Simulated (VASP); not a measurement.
# ZrBrN (P-3m1) in VASP: single point with PBEsol

Aim: the single point of ZrBrN with PBEsol.

Program: VASP 6.6.1. These are calculated values, not measurements. Logs are shortened: lines on timing, memory, paths and dates and some standing lists are left out, and cuts for length are marked.

**1. The cell of the first run**

It takes space group P-3m1 (No. 164, trigonal). Conventional cell: a = 3.496 Å, b = 3.496 Å, c = 13.874 Å, α = 90.00°, β = 90.00°, γ = 120.00°. Zr (site symmetry 3m) has 3 N at 2.10 Å within 2.8 Å. Within 3.8 Å of Br (site symmetry 3m) lie 3 Zr at 2.87 Å and 3 N at 3.32 Å and 6 Br at 3.50 Å. Within 2.8 Å of N (site symmetry 3m) lie 3 Zr at 2.10 Å.

**2. Single point, PBEsol**

INCAR reads:

```
PREC = Accurate ; ENCUT = 520
EDIFF = 1E-7 ; ISMEAR = 0
SIGMA = 0.01 ; LREAL = False
LASPH = True ; NELM = 100
ALGO = Normal ; ISIF = 2
LWAVE = False ; LCHARG = False
GGA = PS ; NBANDS = 33
```

KPOINTS reads:

```
Automatic mesh
0
Gamma
  6 6 2
```

POSCAR reads:

```
ZrBrN
1.0
    3.4964700000      0.0000000000      0.0000000000
   -1.7482350000      3.0280320000      0.0000000000
    0.0000000000      0.0000000000     13.8735350000
Zr Br N
2 2 2
Direct
    0.0000000000      0.0000000000      0.8362030000
    0.0000000000      0.0000000000      0.1637970000
    0.6666666667      0.3333333333      0.3105890000
    0.3333333333      0.6666666667      0.6894110000
    0.6666666667      0.3333333333      0.8790840000
    0.3333333333      0.6666666667      0.1209160000
```

Potentials or basis: VASP PAW PBE potentials, release 64 (Zr_sv, Br, N).

Started as:

```bash
> cat potpaw_PBE.64/Zr_sv/POTCAR potpaw_PBE.64/Br/POTCAR potpaw_PBE.64/N/POTCAR > POTCAR
> mpirun -np 1 vasp_std > vasp.out
```

OUTCAR:

```text
PREC = Accurate
   ENCUT = 520
   EDIFF = 1E-7
   ISMEAR = 0
   LREAL = False
   LASPH = True
   NELM = 100
   ISIF = 2
   GGA = PS

 ion  position               nearest neighbor table
   1  0.000  0.000  0.836-   5 2.10   5 2.10   5 2.10   4 2.87   4 2.87   4 2.87
   2  0.000  0.000  0.164-   6 2.10   6 2.10   6 2.10   3 2.87   3 2.87   3 2.87
   3  0.667  0.333  0.311-   2 2.87   2 2.87   2 2.87
   4  0.333  0.667  0.689-   1 2.87   1 2.87   1 2.87
   5  0.667  0.333  0.879-   1 2.10   1 2.10   1 2.10
   6  0.333  0.667  0.121-   2 2.10   2 2.10   2 2.10

  LATTYP: Found a hexagonal cell.
 ALAT       =     3.4964700000
 C/A-ratio  =     3.9678690222

  Lattice vectors:

 A1 = (   3.4964700000,   0.0000000000,   0.0000000000)
 A2 = (  -1.7482350000,   3.0280320000,   0.0000000000)
 A3 = (   0.0000000000,   0.0000000000,  13.8735350000)

Analysis of symmetry for initial positions (statically):
=====================================================================
 Subroutine PRICEL returns:
 Original cell was already a primitive cell.

 Routine SETGRP: Setting up the symmetry group for a
 hexagonal supercell.

 Subroutine GETGRP returns: Found 12 space group operations
 (whereof 12 operations were pure point group operations)
 out of a pool of 24 trial point group operations.

The static configuration has the point symmetry D_3d.

Analysis of symmetry for dynamics (positions and initial velocities):
=====================================================================
 Subroutine PRICEL returns:
 Original cell was already a primitive cell.

 Routine SETGRP: Setting up the symmetry group for a
 hexagonal supercell.

 Subroutine GETGRP returns: Found 12 space group operations
 (whereof 12 operations were pure point group operations)
 out of a pool of 24 trial point group operations.

The dynamic configuration has the point symmetry D_3d.

 Subroutine INISYM returns: Found 12 space group operations
 (whereof 12 operations are pure point group operations),
 and found     1 'primitive' translations

----------------------------------------------------------------------------------------

                                     Primitive cell

  volume of cell :     146.8850

  direct lattice vectors                    reciprocal lattice vectors
     3.496470000  0.000000000  0.000000000     0.286002740  0.165123750  0.000000000
    -1.748235000  3.028032000  0.000000000     0.000000000  0.330247501  0.000000000
[... 85 lines left out ...]
   NSW    =      0    number of steps for IOM
   IBRION =     -1    ionic relax: 0-MD 1-quasi-New 2-CG
   NFREE  =      0    steps in history (QN), initial steepest desc. (CG)
   ISIF   =      2    stress and relaxation
   ISYM   =      2    0-nonsym 1-usesym 2-fastsym
   POTIM  = 0.5000    time-step for ionic-motion
   TEBEG  =    0.0;   TEEND  =   0.0 temperature during run
   PSTRESS=    0.0 pullay stress
   NELECT =      48.0000    total number of electrons
   NUPDOWN=      -1.0000    fix difference up-down
   EMIN   =  10.00;   EMAX   =-10.00  energy-range for DOS
   EFERMI =   0.00;   METHOD = LEGACY
   ISMEAR =     0;   SIGMA  =   0.01  broadening in eV -4-tet -1-fermi 0-gaus
   EFERMI_NEDOS =   21; number of points for ismear=-14 and -15
   IALGO  =     38    algorithm
   IMIX   =      4    mixing-type and parameters
     AMIX     =   0.40;   BMIX     =  1.00
     AMIX_MAG =   1.60;   BMIX_MAG =  1.00
  volume/ion in A,a.u.               =      24.48       165.20
  Fermi-wavevector in a.u.,A,eV,Ry     =   1.127620  2.130893 17.300174  1.271527
  Thomas-Fermi vector in A             =   2.264307
   LORBIT       =      0    0 simple, 1 ext, 2 COOP (PROOUT), +10 PAW based schemes
   GGA     = PS    functional components
   LHFCALC =     F    Hartree Fock is set to
   AEXX    =    0.0000 exact exchange contribution
   IVDW    =     0    specifies the selected vdW correction
   LEPSILON=     F    determine dielectric tensor
   LRPA    =     F    only Hartree local field effects (RPA)
 non-spin polarized calculation
 Gauss-broadening in eV      SIGMA  =   0.01
  energy-cutoff  :      520.00
  volume of cell :      146.88
 maximum number of plane-waves:      4012
 NGX is ok and might be reduce to    28
   NGX = 13   NGY = 13   NGZ = 51

 number of electron      47.9999998 magnetization

 Free energy of the ion-electron system (eV)
  ---------------------------------------------------
  ext. energy  EPLUGINS =         0.00000000
  ---------------------------------------------------
  free energy    TOTEN  =       -47.70671524 eV

  energy without entropy =      -47.70671524  energy(sigma->0) =      -47.70671524

 E-fermi :   1.9771     XC(G=0):  -8.5860

 val. band max:        1.7842215525   @ k =   0.0000   0.0000   0.0000
 cond. band min:       4.5629073447   @ k =   0.3333   0.3333   0.5000
 fundamental gap:      2.7786857922
 Fermi energy:         1.9770788224

 k-point     1 :       0.0000    0.0000    0.0000
  band No.  band energies     occupation
      1     -45.9900      2.00000
      2     -45.9899      2.00000
      3     -24.1937      2.00000
      4     -24.1883      2.00000
      5     -23.8627      2.00000
      6     -23.8627      2.00000
[... 493 lines left out ...]
     32       7.5582      0.00000
     33       8.7084      0.00000

------------------------ aborting loop because EDIFF is reached ----------------------------------------

  FORCE on cell =-STRESS in cart. coord.  units (eV):
  Direction    XX          YY          ZZ          XY          YZ          ZX
  --------------------------------------------------------------------------------------
  -------------------------------------------------------------------------------------
  Total       -3.8716027     -3.8716031     -2.0697484      0.0000000     -0.0000000      0.0000000
  in kB      -42.2302808    -42.2302852    -22.5761942      0.0000000     -0.0000000      0.0000000
  external PRESSURE =     -35.6789201 kB  Pullay stress =       0.0000000 kB

 VOLUME and BASIS-vectors are now :
 -----------------------------------------------------------------------------
  energy-cutoff  :      520.00
  volume of cell :      146.88
      direct lattice vectors                 reciprocal lattice vectors
     3.496470000  0.000000000  0.000000000     0.286002740  0.165123750  0.000000000
    -1.748235000  3.028032000  0.000000000     0.000000000  0.330247501  0.000000000
     0.000000000  0.000000000 13.873535000     0.000000000  0.000000000  0.072079683

 POSITION                                       TOTAL-FORCE (eV/Angst)
 -----------------------------------------------------------------------------------
      0.00000      0.00000     11.60109        -0.000000     -0.000000     -0.020541
      0.00000      0.00000      2.27244         0.000000      0.000000      0.020541
      1.74824      1.00934      4.30897         0.000000     -0.000000     -0.393187
     -0.00000      2.01869      9.56457         0.000000      0.000000      0.393187
      1.74824      1.00934     12.19600        -0.000000      0.000000     -0.388919
     -0.00000      2.01869      1.67753         0.000000     -0.000000      0.388919
 -----------------------------------------------------------------------------------
    total drift:                                0.000000      0.000000     -0.000000

  FREE ENERGIE OF THE ION-ELECTRON SYSTEM (eV)
  ---------------------------------------------------
  free  energy   TOTEN  =       -47.7067152385 eV

  energy  without entropy=      -47.7067152385  energy(sigma->0) =      -47.70671524
```

Run time: 1.8 min. Hardware: 1 thread of AMD EPYC 7R13 (Zen 3), shared host; peak memory 0.26 GiB.

What came out:

```
Free energy            : -47.7067 eV
Pressure               : -3.6 GPa
Largest force          : 0.393 eV/Å
Band gap on the k mesh : 2.78 eV, indirect (least direct gap 3.18 eV)
```

Forces on the atoms (eV/Å):
```
Zr   0.000  0.000 -0.021
Zr   0.000  0.000  0.021
Br   0.000  0.000 -0.393
Br   0.000  0.000  0.393
N    0.000  0.000 -0.389
N    0.000  0.000  0.389
```

Stress tensor (GPa, compression positive):
```
-4.22  0.00  0.00
 0.00 -4.22  0.00
 0.00  0.00 -2.26
```

Caveat: the PAW data sets were made with another functional, which shifts forces and pressure a little; this functional lacks dispersion, which binds the layers, so the pressure and a relaxed spacing across them are unreliable. Expect the measured gap to be larger: semilocal functionals such as PBEsol lack the derivative discontinuity.
